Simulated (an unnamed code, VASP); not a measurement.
# GeS (Pnma) in two plane-wave programs, part 2 of 2

Aim: how closely do two programs agree when they are given the same cell, functional and k mesh? The two relaxations start from unlike cells of this crystal (the structure described is the unnamed code's start), so only their ends are compared.

VASP 6.6.1 and the unnamed code.

So far: The structure; the unnamed code: relaxation of cell and atoms, PBEsol; VASP: relaxation of cell and atoms, PBEsol.

### Step 3. VASP: relaxation of cell and atoms, PBEsol (continued)

Level of this step: PBEsol; plane waves and PAW (Ge_d, S) (VASP).

Numbers of over 12 decimals in the logs are rounded to 6 here.

OUTCAR, selected parts (step 3):

```text
ion  position               nearest neighbor table
   1  0.880  0.250  0.381-   5 2.44   7 2.45   7 2.45
   2  0.120  0.750  0.619-   6 2.44   8 2.45   8 2.45
   3  0.620  0.750  0.881-   7 2.44   5 2.45   5 2.45
   4  0.380  0.250  0.119-   8 2.44   6 2.45   6 2.45
   5  0.648  0.250  0.496-   1 2.44   3 2.45   3 2.45
   6  0.352  0.750  0.504-   2 2.44   4 2.45   4 2.45
   7  0.852  0.750  0.996-   3 2.44   1 2.45   1 2.45
   8  0.148  0.250  0.004-   4 2.44   2 2.45   2 2.45

  LATTYP: Found a simple orthorhombic cell.
 ALAT       =     3.6607980299
 B/A-ratio  =     1.1350931761
 C/A-ratio  =     2.8151617085

 Subroutine GETGRP returns: Found  8 space group operations
 (whereof  2 operations were pure point group operations)

The static configuration has the point symmetry S_2 .
 The point group associated with its full space group is D_2h.

 Found     32 irreducible k-points:

   k-points           NKPTS =     32   k-points in BZ     NKDIM =     32   number of bands    NBANDS=     49

   dimension x,y,z NGX =    80 NGY =   28 NGZ =   30
   dimension x,y,z NGXF=   160 NGYF=   56 NGZF=   60

   ENCUT  =  500.0 eV  36.75 Ry    6.06 a.u.  18.79  6.67  7.58*2*pi/ulx,y,z

   NELECT =      80.0000    total number of electrons

 k-points in reciprocal lattice and weights: Automatic mesh
   0.00000000  0.00000000  0.00000000       0.008
   0.33333333  0.00000000  0.00000000       0.016
   0.00000000  0.14285714  0.00000000       0.016
   0.33333333  0.14285714  0.00000000       0.032
   0.00000000  0.28571429  0.00000000       0.016
   0.33333333  0.28571429  0.00000000       0.032
   0.00000000  0.42857143  0.00000000       0.016
   0.33333333  0.42857143  0.00000000       0.032
   0.00000000  0.00000000  0.16666667       0.016
[...]
0.00000000  0.42857143  0.50000000       0.016
   0.33333333  0.42857143  0.50000000       0.032

 average (electrostatic) potential at core
       1 -73.3677       2 -73.3677       3 -73.3677       4 -73.3677       5 -86.1629
       6 -86.1629       7 -86.1629       8 -86.1629

 E-fermi :   5.8778

 k-point     1 :       0.0000    0.0000    0.0000
  band No.  band energies     occupation
    ...
     36       3.3041      2.00000
     37       3.7109      2.00000
     38       4.4498      2.00000
     39       4.5378      2.00000
     40       5.2551      2.00000
     41       6.2904      0.00000
     42       8.0518      0.00000
     43       8.2088      0.00000
     44       8.4963      0.00000
     45       8.6068      0.00000
    ...

 k-point     2 :       0.3333    0.0000    0.0000
  band No.  band energies     occupation
    ...
     36       3.2194      2.00000
     37       3.4778      2.00000
     38       3.5633      2.00000
     39       4.7696      2.00000
     40       5.1329      2.00000
     41       7.4878      0.00000
     42       7.8178      0.00000
     43       7.9047      0.00000
     44       8.4267      0.00000
     45       9.0850      0.00000
    ...

 k-point     3 :       0.0000    0.1429    0.0000
  band No.  band energies     occupation
    ...
     36       3.3445      2.00000
     37       3.4466      2.00000
     38       4.5948      2.00000
     39       4.8133      2.00000
     40       5.1136      2.00000
     41       6.4779      0.00000
     42       7.9126      0.00000
     43       8.4937      0.00000
     44       8.5615      0.00000
     45       8.8615      0.00000
    ...

  Total        0.0098390      0.0230757     -0.0056786      0.0000000     -0.0000000      0.0000000
  in kB        0.1006550      0.2360704     -0.0580938      0.0000000     -0.0000000      0.0000000
  external PRESSURE =       0.0928772 kB  Pullay stress =       0.0000000 kB

  energy-cutoff  :      500.00
  volume of cell :      156.61
      direct lattice vectors                 reciprocal lattice vectors
    10.301509968  0.000000000  0.000000000     0.097073148  0.000000000  0.000000000
     0.000000000  3.660529414 -0.000000000     0.000000000  0.273184528 -0.000000000
     0.000000000  0.000000000  4.153171672     0.000000000  0.000000000  0.240779837

 POSITION                                       TOTAL-FORCE (eV/Angst)
 -----------------------------------------------------------------------------------
      9.06966      0.91513      1.58284         0.003076      0.000000      0.002034
      1.23185      2.74540      2.57033        -0.003076     -0.000000     -0.002034
      6.38261      2.74540      3.65943        -0.003076      0.000000      0.002034
      3.91890      0.91513      0.49375         0.003076     -0.000000     -0.002034
      6.67321      0.91513      2.06066        -0.003461     -0.000000     -0.003591
      3.62830      2.74540      2.09251         0.003461      0.000000      0.003591
      8.77905      2.74540      4.13725         0.003461     -0.000000     -0.003591
      1.52246      0.91513      0.01592        -0.003461      0.000000      0.003591
 -----------------------------------------------------------------------------------
    total drift:                                0.000577      0.000000     -0.000412

  FREE ENERGIE OF THE ION-ELECTRON SYSTEM (eV)
  ---------------------------------------------------
  free  energy   TOTEN  =       -39.6701616603 eV

  energy  without entropy=      -39.6701616603  energy(sigma->0) =      -39.67016166

 reached required accuracy - stopping structural energy minimisation

 total charge
# of ion       s       p       d       tot
------------------------------------------
    1        1.305   0.811  10.047  12.162
    2        1.305   0.811  10.047  12.162
    3        1.305   0.811  10.047  12.162
    4        1.305   0.811  10.047  12.162
    5        1.350   2.319   0.000   3.669
    6        1.350   2.319   0.000   3.669
    7        1.350   2.319   0.000   3.669
    8        1.350   2.319   0.000   3.669
--------------------------------------------------
tot         10.616  12.519  40.188  63.323

[... 3 further parts left out ...]
```

The run keeps the 8 symmetry operations of its start, so it cannot find a distortion of lower symmetry.

### Step 4. Side by side

Known differences besides the potentials themselves: the cutoff is 420 eV in the unnamed code and 500 eV in VASP; the unnamed code makes its cores anew for this functional, VASP keeps those of its PBE data sets; the unnamed code adds a Pulay correction to the stress that steers its cell, VASP none. Total energies have different zeros and are not compared.

Compared:

```tsv
quantity	unnamed code	VASP	difference
volume (Å³)	156.74	156.61	+0.08 %
edge a after relaxation, in the typed setting (Å)	10.307	10.302	+0.06 %
edge b after relaxation, in the typed setting (Å)	3.664	3.660	+0.09 %
edge c after relaxation, in the typed setting (Å)	4.151	4.153	-0.06 %
```

### Step 5. Summary of results

```json
{"difference in edge b after relaxation, in the typed setting (relaxation of cell and atoms, PBEsol)": "0.087 %"}
```

In words: The difference in edge b after relaxation, in the typed setting is 0.087 % (relaxation of cell and atoms, PBEsol), within the 1.2 % picked in this series as the mark of a large difference, as far as the stopping tolerances let one tell. How closely two codes agree says nothing of how well the functional describes the real material.

Run times and hardware (cell relaxation, PBEsol, GeS, 8 atoms, k-mesh 3×7×6), on shared hosts:

| program | cutoff | hardware | wall time |
| --- | --- | --- | --- |
| VASP | 500 eV | 2 MPI ranks of Intel Xeon Platinum 8488C (Sapphire Rapids) | not given |
| unnamed code | 420 eV | 1 thread of Arm Neoverse V2 | 2.2 min |

[Lines on the potential files, build, host, timing and source positions are cut from VASP's logs without a mark.]

[Logs are printed without paths, hosts, clocks, repeated set-up lines and the standing remarks that a program may print on its own settings, such as how far it seeks lower states.]

[Hosts, paths, dates, database ids (printed as entryN), source tags and the programs' standing remarks are cut or masked in the printed files.]

[VASP runs that did not converge can be left out without a line of their own.]
